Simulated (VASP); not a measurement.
# Al3O in VASP: notebook

Runs on Al3O. Level: PBE. Tasks: single point, relaxation of the atoms.

Program: VASP 6.6.1. These are calculated values, not measurements. Logs are shortened: lines on timing, memory, paths and dates and some standing lists are left out, and cuts for length are marked.

**1. The cell of the first run**

The cell holds a slab with vacuum, 4 atoms: a = 2.857 Å, b = 2.857 Å, c = 20.102 Å, α = 90.00°, β = 90.00°, γ = 120.00°.

**2. Single point, PBE**

Input file INCAR:

```
ALGO = Normal
DIPOL = 0.5 0.5 0.363
EDIFF = 1E-6
ENCUT = 520
GGA = PE
IDIPOL = 3
ISIF = 2
ISMEAR = 0
LASPH = True
LCHARG = False
LDIPOL = True
LREAL = False
LWAVE = False
NBANDS = 16
NELM = 60
PREC = Accurate
SIGMA = 0.1
```

Input file KPOINTS:

```
k-points
0
Gamma
  9 9 1
```

Input file POSCAR:

```
Al3O
1.0
    2.8571514048      0.0000000000      0.0000000000
   -1.4285757024      2.4743656990      0.0000000000
    0.0000000000      0.0000000000     20.1016425027
Al O
3 1
Direct
    0.6666666667      0.3333333333      0.1989887145
    0.3333333333      0.6666666667      0.3134533097
    0.0000000000      0.0000000000      0.4279074459
    0.0000000000      0.0000000000      0.5116715752
```

Potentials or basis: VASP PAW PBE potentials, release 64 (Al, O).

Launch:

```console
cat potpaw_PBE.64/Al/POTCAR potpaw_PBE.64/O/POTCAR > POTCAR
mpirun -np 1 vasp_std > vasp.out
```

OUTCAR:

```text
EDIFF = 1E-6
   ENCUT = 520
   GGA = PE
   ISIF = 2
   ISMEAR = 0
   LASPH = True
   LREAL = False
   NELM = 60
   PREC = Accurate

 ion  position               nearest neighbor table
   1  0.667  0.333  0.199-   2 2.83   2 2.83   2 2.83
   2  0.333  0.667  0.313-   3 2.83   3 2.83   3 2.83   1 2.83   1 2.83   1 2.83
   3  0.000  0.000  0.428-   4 1.68   2 2.83   2 2.83   2 2.83
   4  0.000  0.000  0.512-   3 1.68

  LATTYP: Found a hexagonal cell.
 ALAT       =     2.8571514048
 C/A-ratio  =     7.0355538278

  Lattice vectors:

 A1 = (   2.8571514048,   0.0000000000,   0.0000000000)
 A2 = (  -1.4285757024,   2.4743656990,   0.0000000000)
 A3 = (   0.0000000000,   0.0000000000,  20.1016425027)

Analysis of symmetry for initial positions (statically):
=====================================================================
 Subroutine PRICEL returns:
 Original cell was already a primitive cell.

 Routine SETGRP: Setting up the symmetry group for a
 hexagonal supercell.

 Subroutine GETGRP returns: Found  6 space group operations
 (whereof  6 operations were pure point group operations)
 out of a pool of 24 trial point group operations.

The static configuration has the point symmetry C_3v.

Analysis of symmetry for dynamics (positions and initial velocities):
=====================================================================
 Subroutine PRICEL returns:
 Original cell was already a primitive cell.

 Routine SETGRP: Setting up the symmetry group for a
 hexagonal supercell.

 Subroutine GETGRP returns: Found  6 space group operations
 (whereof  6 operations were pure point group operations)
 out of a pool of 24 trial point group operations.

The dynamic configuration has the point symmetry C_3v.

 Subroutine INISYM returns: Found  6 space group operations
 (whereof  6 operations are pure point group operations),
 and found     1 'primitive' translations

----------------------------------------------------------------------------------------

                                     Primitive cell

  volume of cell :     142.1113

  direct lattice vectors                    reciprocal lattice vectors
     2.857151405  0.000000000  0.000000000     0.349998953  0.202071990  0.000000000
    -1.428575702  2.474365699  0.000000000     0.000000000  0.404143979  0.000000000
     0.000000000  0.000000000 20.101642503     0.000000000  0.000000000  0.049747179

  length of vectors
     2.857151405  2.857151405 20.101642503     0.404143979  0.404143979  0.049747179

  position of ions in fractional coordinates (direct lattice)
     0.666666667  0.333333333  0.198988714
     0.333333333  0.666666667  0.313453310
     0.000000000  0.000000000  0.427907446
     0.000000000  0.000000000  0.511671575

  ion indices of the primitive-cell ions
   primitive index   ion index
                 1           1
                 2           2
                 3           3
                 4           4

----------------------------------------------------------------------------------------

 KPOINTS: k-points

Automatic generation of k-mesh.
 Grid dimensions read from file:
 generate k-points for:    9    9    1

 Generating k-lattice:

  Cartesian coordinates                     Fractional coordinates (reciprocal lattice)
     0.038888773  0.022452443  0.000000000     0.111111111 -0.000000000  0.000000000
     0.000000000  0.044904887  0.000000000     0.000000000  0.111111111  0.000000000
     0.000000000  0.000000000  0.049747179     0.000000000  0.000000000  1.000000000

  Length of vectors
     0.044904887  0.044904887  0.049747179

  Shift w.r.t. Gamma in fractional coordinates (k-lattice)
     0.000000000  0.000000000  0.000000000

 Subroutine IBZKPT returns following result:
 ===========================================

 Found     12 irreducible k-points:

 Following reciprocal coordinates:
            Coordinates               Weight
  0.000000  0.000000  0.000000      1.000000
  0.111111 -0.000000  0.000000      6.000000
  0.222222  0.000000  0.000000      6.000000
  0.333333  0.000000  0.000000      6.000000
  0.444444  0.000000  0.000000      6.000000
  0.111111  0.111111  0.000000      6.000000
  0.222222  0.111111  0.000000     12.000000
  0.333333  0.111111  0.000000     12.000000
  0.444444  0.111111  0.000000      6.000000
  0.222222  0.222222  0.000000      6.000000
  0.333333  0.222222  0.000000     12.000000
  0.333333  0.333333  0.000000      2.000000
   k-points           NKPTS =     12   k-points in BZ     NKDIM =     12   number of bands    NBANDS=     16
   number of dos      NEDOS =    301   number of ions     NIONS =      4
   total plane-waves  NPLWV =  86400
   dimension x,y,z NGX =    24 NGY =   24 NGZ =  150
   dimension x,y,z NGXF=    48 NGYF=   48 NGZF=  300
   ions per type =               3   1
   NGX,Y,Z   is equivalent  to a cutoff of  13.96, 13.96, 12.41 a.u.
   NGXF,Y,Z  is equivalent  to a cutoff of  27.93, 27.93, 24.81 a.u.
 SYSTEM =  unknown system
   PREC   = accura    normal or accurate (medium, high low for compatibility)
   ISTART =      0    job   : 0-new  1-cont  2-samecut
   ICHARG =      2    charge: 1-file 2-atom 10-const
   ISPIN  =      1    spin polarized calculation?
   LNONCOLLINEAR =      F non collinear calculations
   LSORBIT =      F    spin-orbit coupling
   LASPH  =      T    aspherical Exc in radial PAW
   ENCUT  =  520.0 eV  38.22 Ry    6.18 a.u.   5.31  5.31 37.38*2*pi/ulx,y,z
   NELM   =     60;   NELMIN=  2; NELMDL= -5     # of ELM steps
   EDIFF  = 0.1E-05   stopping-criterion for ELM
   LREAL  =      F    real-space projection
   EDIFFG = 0.1E-04   stopping-criterion for IOM
   NSW    =      0    number of steps for IOM
   IBRION =     -1    ionic relax: 0-MD 1-quasi-New 2-CG
   NFREE  =      0    steps in history (QN), initial steepest desc. (CG)
   ISIF   =      2    stress and relaxation
   ISYM   =      2    0-nonsym 1-usesym 2-fastsym
   POTIM  = 0.5000    time-step for ionic-motion
   TEBEG  =    0.0;   TEEND  =   0.0 temperature during run
   PSTRESS=    0.0 pullay stress
   NELECT =      15.0000    total number of electrons
   NUPDOWN=      -1.0000    fix difference up-down
   EMIN   =  10.00;   EMAX   =-10.00  energy-range for DOS
   EFERMI =   0.00;   METHOD = LEGACY
   ISMEAR =     0;   SIGMA  =   0.10  broadening in eV -4-tet -1-fermi 0-gaus
   EFERMI_NEDOS =   21; number of points for ismear=-14 and -15
   IALGO  =     38    algorithm
   IMIX   =      4    mixing-type and parameters
     AMIX     =   0.40;   BMIX     =  1.00
     AMIX_MAG =   1.60;   BMIX_MAG =  1.00
  volume/ion in A,a.u.               =      35.53       239.75
  Fermi-wavevector in a.u.,A,eV,Ry     =   0.773682  1.462047  8.144222  0.598583
  Thomas-Fermi vector in A             =   1.875578
   LORBIT       =      0    0 simple, 1 ext, 2 COOP (PROOUT), +10 PAW based schemes
   GGA     = PE    functional components
   LHFCALC =     F    Hartree Fock is set to
   AEXX    =    0.0000 exact exchange contribution
   IVDW    =     0    specifies the selected vdW correction
   LEPSILON=     F    determine dielectric tensor
   LRPA    =     F    only Hartree local field effects (RPA)
 non-spin polarized calculation
 Gauss-broadening in eV      SIGMA  =   0.10
  energy-cutoff  :      520.00
  volume of cell :      142.11
 maximum number of plane-waves:      3849
 NGX is ok and might be reduce to    24
   NGX = 11   NGY = 11   NGZ = 75

 dipolmoment           0.000000      0.000000     -0.027260 electrons x Angstroem

 number of electron      15.0000005 magnetization

 dipolmoment           0.000000      0.000000      0.225721 electrons x Angstroem

 Free energy of the ion-electron system (eV)
  ---------------------------------------------------
  ext. energy  EPLUGINS =         0.00000000
  ---------------------------------------------------
  free energy    TOTEN  =       -15.62030282 eV

  energy without entropy =      -15.60164674  energy(sigma->0) =      -15.61097478

 E-fermi :  -1.4953     XC(G=0):  -4.9587

 val. band max:       -1.5048455050   @ k =   0.3333   0.2222   0.0000
 cond. band min:      -1.4469461942   @ k =   0.3333   0.3333   0.0000
 fundamental gap:      0.0578993107
 Fermi energy:        -1.4953032363

 k-point     1 :       0.0000    0.0000    0.0000
  band No.  band energies     occupation
      1     -18.4612      2.00000
      2     -11.9747      2.00000
      3      -9.9858      2.00000
      4      -7.0326      2.00000
      5      -4.3317      2.00000
      6      -2.0158      2.00000
[... 8 lines left out ...]
     15       9.7527      0.00000
     16       9.7556      0.00000

 k-point     2 :       0.1111   -0.0000    0.0000
  band No.  band energies     occupation
      1     -18.3770      2.00000
      2     -11.6799      2.00000
      3      -9.7005      2.00000
      4      -6.7668      2.00000
      5      -4.1521      2.00000
      6      -2.0388      2.00000
[... 8 lines left out ...]
     15       7.8997      0.00000
     16       8.2672      0.00000

 k-point     3 :       0.2222    0.0000    0.0000
  band No.  band energies     occupation
      1     -18.1557      2.00000
      2     -10.7994      2.00000
      3      -8.8508      2.00000
      4      -5.9977      2.00000
      5      -3.6634      2.00000
      6      -2.6966      2.00000
[... 8 lines left out ...]
     15       6.5506      0.00000
     16       7.8298      0.00000
[... 134 lines left out ...]
 k-point    11 :       0.3333    0.2222    0.0000
  band No.  band energies     occupation
      1     -17.6251      2.00000
      2      -6.4986      2.00000
      3      -4.9657      2.00000
      4      -4.1908      2.00000
      5      -3.5810      2.00000
      6      -3.2315      2.00000
[... 8 lines left out ...]
     15       4.9371      0.00000
     16       6.5598      0.00000

 k-point    12 :       0.3333    0.3333    0.0000
  band No.  band energies     occupation
      1     -17.5760      2.00000
      2      -4.3963      2.00000
      3      -4.3566      2.00000
      4      -4.3329      2.00000
      5      -3.6661      2.00000
      6      -3.5928      2.00000
[... 8 lines left out ...]
     15       4.4372      0.00000
     16       6.0334      0.00000

------------------------ aborting loop because EDIFF is reached ----------------------------------------

 vacuum level on the upper side and lower side of the slab       (xc-potential included)         2.800        -2.824

  FORCE on cell =-STRESS in cart. coord.  units (eV):
  Direction    XX          YY          ZZ          XY          YZ          ZX
  --------------------------------------------------------------------------------------
  -------------------------------------------------------------------------------------
  Total        0.5508477      0.5508477     -0.0207776      0.0000000     -0.0000000      0.0000000
  in kB        6.2103119      6.2103119     -0.2342489      0.0000000     -0.0000000      0.0000000
  external PRESSURE =       4.0621250 kB  Pullay stress =       0.0000000 kB

 VOLUME and BASIS-vectors are now :
 -----------------------------------------------------------------------------
  energy-cutoff  :      520.00
  volume of cell :      142.11
      direct lattice vectors                 reciprocal lattice vectors
     2.857151405  0.000000000  0.000000000     0.349998953  0.202071990  0.000000000
    -1.428575702  2.474365699  0.000000000     0.000000000  0.404143979  0.000000000
     0.000000000  0.000000000 20.101642503     0.000000000  0.000000000  0.049747179

 POSITION                                       TOTAL-FORCE (eV/Angst)
 -----------------------------------------------------------------------------------
      1.42858      0.82479      4.00000        -0.000000     -0.000000     -0.114633
     -0.00000      1.64958      6.30093        -0.000000     -0.000000      0.304024
      0.00000      0.00000      8.60164         0.000000      0.000000     -0.274828
      0.00000      0.00000     10.28544         0.000000     -0.000000      0.085437
 -----------------------------------------------------------------------------------
    total drift:                               -0.000000      0.000000      0.000029

  FREE ENERGIE OF THE ION-ELECTRON SYSTEM (eV)
  ---------------------------------------------------
  free  energy   TOTEN  =       -15.6203028225 eV

  energy  without entropy=      -15.6016467439  energy(sigma->0) =      -15.61097478

 vacuum level on the upper side and lower side of the slab         8.235         2.451
```

Run time: 47 s. Hardware: 1 thread of Intel Xeon Platinum 8488C (Sapphire Rapids), shared host; peak memory 0.25 GiB.

What came out:

```yaml
Free_energy: -15.6203 eV
Largest_force: 0.304 eV/Å
```

Forces on the atoms (eV/Å):
```
Al   0.000  0.000 -0.115
Al   0.000  0.000  0.304
Al   0.000  0.000 -0.275
O    0.000  0.000  0.085
```

Levels at points of the mesh, in eV from the Fermi level:
| k point | band 4 | band 5 | band 6 | band 7 | band 8 | band 9 | band 10 | band 11 |
| --- | --- | --- | --- | --- | --- | --- | --- | --- |
| (0.00, 0.00, 0.00) | -5.54 | -2.84 | -0.52 | 0.33 | 0.33 | 2.61 | 4.39 | 6.37 |

Caveat: an odd number of electrons without spin polarisation forces a metal; a magnetic or distorted state may lie lower.

**3. Single point, PBE**

Input file INCAR:

```
SYSTEM = Al3O
ALGO = Normal ; DIPOL = 0.5 0.5 0.351
EDIFF = 1E-7 ; ENCUT = 520
GGA = PE ; IDIPOL = 3
ISIF = 2 ; ISMEAR = 0
LASPH = .True. ; LCHARG = .False.
LDIPOL = .True. ; LREAL = .False.
LWAVE = .False. ; NBANDS = 16
NELM = 80 ; PREC = Accurate
SIGMA = 0.1
```

Input file KPOINTS:

```
k-points
0
Gamma
  9 9 1
  0 0 0
```

Edit POSCAR of step 2 so:

```diff
@@ -11,2 +11,2 @@
     0.0000000000      0.0000000000      0.4279074459
-    0.0000000000      0.0000000000      0.5116715752
+    0.3333333333      0.6666666667      0.4649467065
```

Potentials or basis: VASP PAW PBE potentials, release 64 (Al, O).

Launch:

```console
cat potpaw_PBE.64/Al/POTCAR potpaw_PBE.64/O/POTCAR > POTCAR
mpirun -np 1 vasp_std > vasp.out
```

OUTCAR:

```text
SYSTEM = Al3O
   EDIFF = 1E-7
   ENCUT = 520
   GGA = PE
   ISIF = 2
   ISMEAR = 0
   LASPH = .True.
   LREAL = .False.
   NELM = 80
   PREC = Accurate

 ion  position               nearest neighbor table
   1  0.667  0.333  0.199-   2 2.83   2 2.83   2 2.83
   2  0.333  0.667  0.313-   3 2.83   3 2.83   3 2.83   1 2.83   1 2.83   1 2.83
   3  0.000  0.000  0.428-   4 1.81   4 1.81   4 1.81   2 2.83   2 2.83   2 2.83
   4  0.333  0.667  0.465-   3 1.81   3 1.81   3 1.81

  LATTYP: Found a hexagonal cell.
 ALAT       =     2.8571514048
 C/A-ratio  =     7.0355538278

  Lattice vectors:

 A1 = (   2.8571514048,   0.0000000000,   0.0000000000)
 A2 = (  -1.4285757024,   2.4743656990,   0.0000000000)
 A3 = (   0.0000000000,   0.0000000000,  20.1016425027)

Analysis of symmetry for initial positions (statically):
=====================================================================
 Subroutine PRICEL returns:
 Original cell was already a primitive cell.

 Routine SETGRP: Setting up the symmetry group for a
 hexagonal supercell.

[... 168 lines left out ...]

 k-point     1 :       0.0000    0.0000    0.0000
  band No.  band energies     occupation
      1     -21.0543      2.00000
      2     -10.1638      2.00000
      3      -8.1866      2.00000
      4      -5.6266      2.00000
      5      -4.4436      2.00000
      6      -4.4436      2.00000
[... 205 lines left out ...]
      3      -7.3266      2.00000
      4      -4.9264      2.00000
      5      -2.3713      2.00000
      6      -2.3257      2.00000
[... 8 lines left out ...]
     15       8.3765      0.00000
     16       9.5227      0.00000

------------------------ aborting loop because EDIFF is reached ----------------------------------------

 vacuum level on the upper side and lower side of the slab       (xc-potential included)         0.314        -0.562

  FORCE on cell =-STRESS in cart. coord.  units (eV):
  Direction    XX          YY          ZZ          XY          YZ          ZX
  --------------------------------------------------------------------------------------
  -------------------------------------------------------------------------------------
  Total        0.8352749      0.8352749      1.1736291      0.0000000      0.0000000     -0.0000000
  in kB        9.4169727      9.4169727     13.2316119      0.0000000      0.0000000     -0.0000000
  external PRESSURE =      10.6885191 kB  Pullay stress =       0.0000000 kB

 VOLUME and BASIS-vectors are now :
 -----------------------------------------------------------------------------
  energy-cutoff  :      520.00
  volume of cell :      142.11
      direct lattice vectors                 reciprocal lattice vectors
     2.857151405  0.000000000  0.000000000     0.349998953  0.202071990  0.000000000
    -1.428575702  2.474365699  0.000000000     0.000000000  0.404143979  0.000000000
     0.000000000  0.000000000 20.101642503     0.000000000  0.000000000  0.049747179

 POSITION                                       TOTAL-FORCE (eV/Angst)
 -----------------------------------------------------------------------------------
      1.42858      0.82479      4.00000        -0.000000      0.000000     -0.142226
     -0.00000      1.64958      6.30093        -0.000000      0.000000     -0.242529
      0.00000      0.00000      8.60164         0.000000      0.000000      0.401955
     -0.00000      1.64958      9.34619         0.000000     -0.000000     -0.017201
 -----------------------------------------------------------------------------------
    total drift:                                0.000000     -0.000000     -0.000007

  FREE ENERGIE OF THE ION-ELECTRON SYSTEM (eV)
  ---------------------------------------------------
  free  energy   TOTEN  =       -19.9936079772 eV

  energy  without entropy=      -19.9884090295  energy(sigma->0) =      -19.99100850

 vacuum level on the upper side and lower side of the slab         5.070         4.196
```

OSZICAR:

```text
N       E                     dE             d eps       ncg     rms          rms(c)
DAV:   1     0.787076272338E+02    0.78708E+02   -0.51621E+03   384   0.681E+02
DAV:   2    -0.110007652807E+02   -0.89708E+02   -0.80279E+02   496   0.150E+02
DAV:   3    -0.218205052666E+02   -0.10820E+02   -0.10679E+02   544   0.576E+01
[... 15 lines left out ...]
DAV:  19    -0.199935981931E+02   -0.59278E-04   -0.59189E-06   448   0.966E-03    0.134E-03
DAV:  20    -0.199936044511E+02   -0.62580E-05   -0.26859E-07   488   0.250E-03    0.611E-04
DAV:  21    -0.199936078787E+02   -0.34276E-05   -0.22963E-07   416   0.203E-03    0.390E-04
DAV:  22    -0.199936080717E+02   -0.19302E-06   -0.37288E-08   440   0.127E-03    0.300E-04
DAV:  23    -0.199936079772E+02    0.94502E-07   -0.18740E-08   408   0.570E-04
   1 F= -.19993608E+02 E0= -.19991009E+02  d E =-.519895E-02
```

stdout:

```text
POSCAR found type information on POSCAR AlO
 POSCAR found :  2 types and       4 ions
 scaLAPACK will be used
 LDA part: xc-table for (Slater+PW92), standard interpolation
 POSCAR, INCAR and KPOINTS ok, starting setup
 FFT: planning ... GRIDC
 FFT: planning ... GRID_SOFT
 FFT: planning ... GRID
 WAVECAR not read
 entering main loop
```

It took 43 s on 1 thread of Intel Xeon Platinum 8488C (Sapphire Rapids), shared host; peak memory 0.26 GiB.

What came out:

| Property | Result |
| --- | --- |
| Free energy | -19.9936 eV |
| Largest force | 0.402 eV/Å |

Forces on the atoms (eV/Å):
```
Al   0.000  0.000 -0.142
Al   0.000  0.000 -0.243
Al   0.000  0.000  0.402
O    0.000  0.000 -0.017
```

Levels at points of the mesh, in eV from the Fermi level:
| k point | band 4 | band 5 | band 6 | band 7 | band 8 | band 9 | band 10 | band 11 |
| --- | --- | --- | --- | --- | --- | --- | --- | --- |
| (0.00, 0.00, 0.00) | -5.98 | -4.79 | -4.79 | -3.25 | 0.55 | 3.19 | 4.29 | 4.71 |

Caveat: an odd number of electrons without spin polarisation forces a metal; a magnetic or distorted state may lie lower.

(Part 1 of 2 ends here.)
